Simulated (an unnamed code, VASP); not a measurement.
# BaTi2Bi2O: VASP beside the unnamed code, part 2 of 2

Aim: how closely do two programs agree when they are given the same cell, functional and k mesh? The cell is taken from a series of runs on this material, whose earlier steps may have relaxed, scaled, displaced or heated it; both programs get it as it stands.

VASP 6.6.1 and the unnamed code.

So far: The structure; the unnamed code: relaxation of cell and atoms, PBEsol.

## Step 3: VASP: relaxation of cell and atoms, PBEsol

Level of this step: PBEsol, no spin polarisation; plane waves and PAW (Ba_sv, Ti_sv, Bi_d, O) (VASP).

The same cell, functional, mesh and smearing now go to VASP, with its own data sets.

Lines of VASP's logs that name or quote its potential files are left out.

File INCAR:

```
SYSTEM = BaTi2Bi2O
PREC = Accurate
ENCUT = 600
EDIFF = 1E-07
NELM = 120
ISMEAR = 1
SIGMA = 0.2
LREAL = .FALSE.
ALGO = Normal
GGA = PS
NBANDS = 43
LASPH = .TRUE.
LORBIT = 11
LWAVE = .FALSE.
LCHARG = .FALSE.
ISIF = 3
IBRION = 2
NSW = 80
EDIFFG = -0.005
GGA_COMPAT = .FALSE.
NELMIN = 4
KPAR = 2
```

File POSCAR:

```
BaTi2Bi2O
1.0
    4.0497440000      0.0000000000      0.0000000000
    0.0000000000      4.0497440000      0.0000000000
    0.0000000000      0.0000000000      8.4939930000
Ba Ti Bi O
1 2 2 1
Direct
    0.5000000000      0.5000000000      0.5000000000
    0.0000000000      0.5000000000      0.0000000000
    0.5000000000      0.0000000000      0.0000000000
    0.0000000000      0.0000000000      0.2492798146
    0.0000000000      0.0000000000      0.7507201854
    0.5000000000      0.5000000000      0.0000000000
```

File KPOINTS:

```
Automatic mesh
0
Gamma
8 8 3
0 0 0
```

The projector-augmented-wave data sets are Ba_sv, Ti_sv, Bi_d and O (PBE family, release 64).

Launch:

```sh
mpirun -np 2 vasp_std
```

Numbers of over 12 decimals in the logs are rounded to 6 here.

The program printed:

```text
[banner, memory and clock lines left out]
running    2 mpi-ranks, on    1 nodes
 distrk:  each k-point on    1 cores,    2 groups
 distr:  one band on    1 cores,    1 groups

 POSCAR found type information on POSCAR BaTiBiO
 POSCAR found :  4 types and       6 ions
|                                                                             |
|               ----> ADVICE to this user running VASP <----                  |
|                                                                             |
|     You enforced a specific xc type in the INCAR file but a different       |
|     [... a line on the potential file left out ...]
|     I HOPE YOU KNOW WHAT YOU ARE DOING!                                     |
|                                                                             |

 LDA part: xc-table for (Slater+PW92), standard interpolation
 POSCAR, INCAR and KPOINTS ok, starting setup
 FFT: planning ... GRIDC
 FFT: planning ... GRID_SOFT
 FFT: planning ... GRID
 WAVECAR not read
 entering main loop
       N       E                     dE             d eps       ncg     rms          rms(c)
DAV:   1     0.100012060842E+04    0.10001E+04   -0.37918E+04  2580   0.210E+03
DAV:   2     0.112594969755E+03   -0.88753E+03   -0.86861E+03  2588   0.604E+02
DAV:   3    -0.335445684632E+02   -0.14614E+03   -0.14330E+03  3916   0.230E+02
DAV:   4    -0.453164317620E+02   -0.11772E+02   -0.11654E+02  4088   0.578E+01
DAV:   5    -0.461024027190E+02   -0.78597E+00   -0.78479E+00  3840   0.109E+01    0.190E+01
DAV:   6    -0.434053767008E+02    0.26970E+01   -0.69417E+01  3952   0.393E+01    0.128E+01
DAV:   7    -0.406371771570E+02    0.27682E+01   -0.24898E+01  3507   0.250E+01    0.643E+00
DAV:   8    -0.404289735495E+02    0.20820E+00   -0.21452E+00  3187   0.699E+00    0.255E+00
DAV:   9    -0.404049427584E+02    0.24031E-01   -0.84214E-01  3962   0.425E+00    0.154E+00
DAV:  10    -0.403863795544E+02    0.18563E-01   -0.13337E-01  3530   0.199E+00    0.657E-01
DAV:  11    -0.403871870801E+02   -0.80753E-03   -0.22665E-02  3370   0.833E-01    0.132E-01
DAV:  12    -0.403868407567E+02    0.34632E-03   -0.33716E-03  3274   0.266E-01    0.470E-02
DAV:  13    -0.403868139059E+02    0.26851E-04   -0.28173E-04  3556   0.982E-02    0.233E-02
DAV:  14    -0.403868275702E+02   -0.13664E-04   -0.36860E-05  3802   0.340E-02    0.651E-03
DAV:  15    -0.403868278976E+02   -0.32739E-06   -0.59316E-06  3831   0.139E-02    0.338E-03
DAV:  16    -0.403868278473E+02    0.50293E-07   -0.18599E-06  3370   0.720E-03    0.199E-03
DAV:  17    -0.403868277246E+02    0.12264E-06   -0.38422E-07  2487   0.350E-03    0.242E-04
DAV:  18    -0.403868276997E+02    0.24920E-07   -0.30993E-08  1665   0.991E-04
   1 F= -.40386828E+02 E0= -.40386358E+02  d E =-.403868E+02
[...]
2 F= -.40387401E+02 E0= -.40386811E+02  d E =-.573500E-03
[...]
3 F= -.40387740E+02 E0= -.40387193E+02  d E =-.912142E-03
[...]
4 F= -.40387855E+02 E0= -.40387277E+02  d E =-.115101E-03
 trial-energy change:   -0.000115  1 .order   -0.000115   -0.000172   -0.000057
 step:   1.3640(harm=  1.3793)  dis= 0.00244  next Energy=   -40.387869 (dE=-0.129E-03)
 bond charge predicted
       N       E                     dE             d eps       ncg     rms          rms(c)
DAV:   1    -0.403878816857E+02   -0.26805E-04   -0.10952E-02  2709   0.534E-01    0.449E-02
DAV:   2    -0.403878884198E+02   -0.67341E-05   -0.55267E-04  3404   0.150E-01    0.267E-02
DAV:   3    -0.403878779935E+02    0.10426E-04   -0.85072E-05  3609   0.456E-02    0.196E-02
DAV:   4    -0.403878688840E+02    0.91095E-05   -0.29337E-05  3530   0.337E-02    0.450E-03
DAV:   5    -0.403878689168E+02   -0.32842E-07   -0.34196E-06  3665   0.105E-02    0.232E-03
DAV:   6    -0.403878690562E+02   -0.13936E-06   -0.32122E-07  2467   0.341E-03    0.102E-03
DAV:   7    -0.403878691259E+02   -0.69724E-07   -0.37263E-08  1515   0.152E-03
   5 F= -.40387869E+02 E0= -.40387276E+02  d E =-.129284E-03
 curvature:  -0.74 expect dE=-0.316E-05 dE for cont linesearch -0.100E-07
 trial: gam= 0.00467 g(F)=  0.165E-05 g(S)=  0.263E-05 ort = 0.165E-05 (trialstep = 0.101E+01)
 search vector abs. value=  0.431E-05
 reached required accuracy - stopping structural energy minimisation
```

From OUTCAR (step 3):

```text
ion  position               nearest neighbor table
   1  0.500  0.500  0.500-   4 3.57   5 3.57   4 3.57   5 3.57   4 3.57   5 3.57   4 3.57   5 3.57

  LATTYP: Found a simple tetragonal cell.
 ALAT       =     4.0497440000
 C/A-ratio  =     2.0974147996

 Subroutine GETGRP returns: Found 16 space group operations
 (whereof 16 operations were pure point group operations)

The static configuration has the point symmetry D_4h.

 Found     30 irreducible k-points:

   k-points           NKPTS =     30   k-points in BZ     NKDIM =     30   number of bands    NBANDS=     43

   dimension x,y,z NGX =    32 NGY =   32 NGZ =   70
   dimension x,y,z NGXF=    64 NGYF=   64 NGZF=  140

   ENCUT  =  600.0 eV  44.10 Ry    6.64 a.u.   8.09  8.09 16.96*2*pi/ulx,y,z

   NELECT =      70.0000    total number of electrons

 k-points in reciprocal lattice and weights: Automatic mesh
   0.00000000  0.00000000  0.00000000       0.005
   0.12500000  0.00000000  0.00000000       0.021
   0.25000000  0.00000000  0.00000000       0.021
   0.37500000  0.00000000  0.00000000       0.021
   0.50000000  0.00000000  0.00000000       0.010
   0.12500000  0.12500000  0.00000000       0.021
   0.25000000  0.12500000  0.00000000       0.042
   0.37500000  0.12500000  0.00000000       0.042
   0.50000000  0.12500000  0.00000000       0.021
[...]
0.50000000  0.37500000  0.33333333       0.042
   0.50000000  0.50000000  0.33333333       0.010

 average (electrostatic) potential at core
       1 -33.6050       2 -74.2293       3 -74.2293       4-103.2540       5-103.2540
       6 -70.0695

 E-fermi :   6.9343

 k-point     1 :       0.0000    0.0000    0.0000
  band No.  band energies     occupation
    ...
     31       5.0359      2.00000
     32       5.3766      2.00000
     33       5.6171      2.00000
     34       6.6360      2.05603
     35       6.8381      1.71930
     36       7.2713     -0.03844
     37       7.2713     -0.03844
     38       7.7704     -0.00000
     39       8.1008     -0.00000
     40       8.1008     -0.00000
    ...

 k-point     2 :       0.1250    0.0000    0.0000
  band No.  band energies     occupation
    ...
     31       5.1315      2.00000
     32       5.4923      2.00000
     33       5.5764      2.00000
     34       5.9777      2.00000
     35       6.3948      2.00092
     36       7.2777     -0.03563
     37       7.4836     -0.00072
     38       7.9279     -0.00000
     39       8.0162     -0.00000
     40       8.1053     -0.00000
    ...

 k-point     3 :       0.2500    0.0000    0.0000
  band No.  band energies     occupation
    ...
     31       4.9425      2.00000
     32       5.3971      2.00000
     33       5.7383      2.00000
     34       5.8177      2.00000
     35       6.1661      2.00000
     36       7.3326     -0.01643
     37       7.7589     -0.00000
     38       7.7758     -0.00000
     39       8.1015     -0.00000
     40       8.2702     -0.00000
    ...

  Total       -0.0077428     -0.0077428      0.0144049      0.0000000      0.0000000      0.0000000
  in kB       -0.0886437     -0.0886437      0.1649146      0.0000000      0.0000000      0.0000000
  external PRESSURE =      -0.0041243 kB  Pullay stress =       0.0000000 kB

  energy-cutoff  :      600.00
  volume of cell :      139.95
      direct lattice vectors                 reciprocal lattice vectors
     4.059397284  0.000000000  0.000000000     0.246341989  0.000000000  0.000000000
     0.000000000  4.059397284 -0.000000000     0.000000000  0.246341989  0.000000000
     0.000000000 -0.000000000  8.492574785     0.000000000  0.000000000  0.117749920

 POSITION                                       TOTAL-FORCE (eV/Angst)
 -----------------------------------------------------------------------------------
      2.02970      2.02970      4.24629         0.000000      0.000000      0.000000
      0.00000      2.02970     -0.00000         0.000000      0.000000      0.000000
      2.02970      0.00000     -0.00000         0.000000      0.000000      0.000000
      0.00000     -0.00000      2.11389         0.000000      0.000000     -0.004139
      0.00000     -0.00000      6.37868        -0.000000     -0.000000      0.004139
      2.02970      2.02970     -0.00000         0.000000      0.000000      0.000000
 -----------------------------------------------------------------------------------
    total drift:                                0.000000      0.000000     -0.000000

  FREE ENERGIE OF THE ION-ELECTRON SYSTEM (eV)
  ---------------------------------------------------
  free  energy   TOTEN  =       -40.3878691259 eV

  energy  without entropy=      -40.3860898482  energy(sigma->0) =      -40.38727603

 reached required accuracy - stopping structural energy minimisation

 total charge
# of ion       s       p       d       tot
------------------------------------------
    1        2.014   5.566   0.365   7.944
    2        2.175   6.141   1.964  10.280
    3        2.175   6.141   1.964  10.280
    4        1.439   1.688   9.898  13.025
    5        1.439   1.688   9.898  13.025
    6        1.555   3.464   0.000   5.019
--------------------------------------------------
tot         10.797  24.687  24.088  59.573

[... 3 further parts left out ...]
```

This run has no spin polarisation, so a moment on Ti, if there is one, isn't seen. The k-mesh is coarse for a metal. Harder data sets than Ba_sv exist (the GW ones), and pressures, volumes and forces can shift noticeably with them.

## Step 4: Comparison

Known differences besides the potentials themselves: the cutoff is 420 eV in the unnamed code and 600 eV in VASP; the unnamed code makes its cores anew for this functional, VASP keeps those of its PBE data sets; the unnamed code adds a Pulay correction to the stress that steers its cell, VASP none. Total energies have different zeros and are not compared.

Both answers:

```csv
quantity,unnamed code,VASP,difference
volume (Å³),139.16,139.95,-0.56 %
"edge a after relaxation, in the typed setting (Å)",4.052,4.059,-0.17 %
"edge c after relaxation, in the typed setting (Å)",8.474,8.493,-0.21 %
```

## Step 5: Outcome

| Item | Value |
| --- | --- |
| difference in volume (relaxation of cell and atoms, PBEsol) | -0.56 % |

What this shows: The difference in volume is -0.56 % (relaxation of cell and atoms, PBEsol), within the 1.2 % picked in this series as the mark of a large difference, as far as the stopping tolerances let one tell. Such differences can come from data sets, numerical settings and the points named under the comparisons, not from the functional's error against experiment.

[Lines on the potential files, build, host, timing and source positions are cut from VASP's logs without a mark.]

[Logs are printed without paths, hosts, clocks, repeated set-up lines and the standing remarks that a program may print on its own settings, such as how far it seeks lower states.]

[Hosts, paths, dates, database ids (printed as entryN), source tags and the programs' standing remarks are cut or masked in the printed files.]

[VASP runs that did not converge can be left out without a line of their own.]
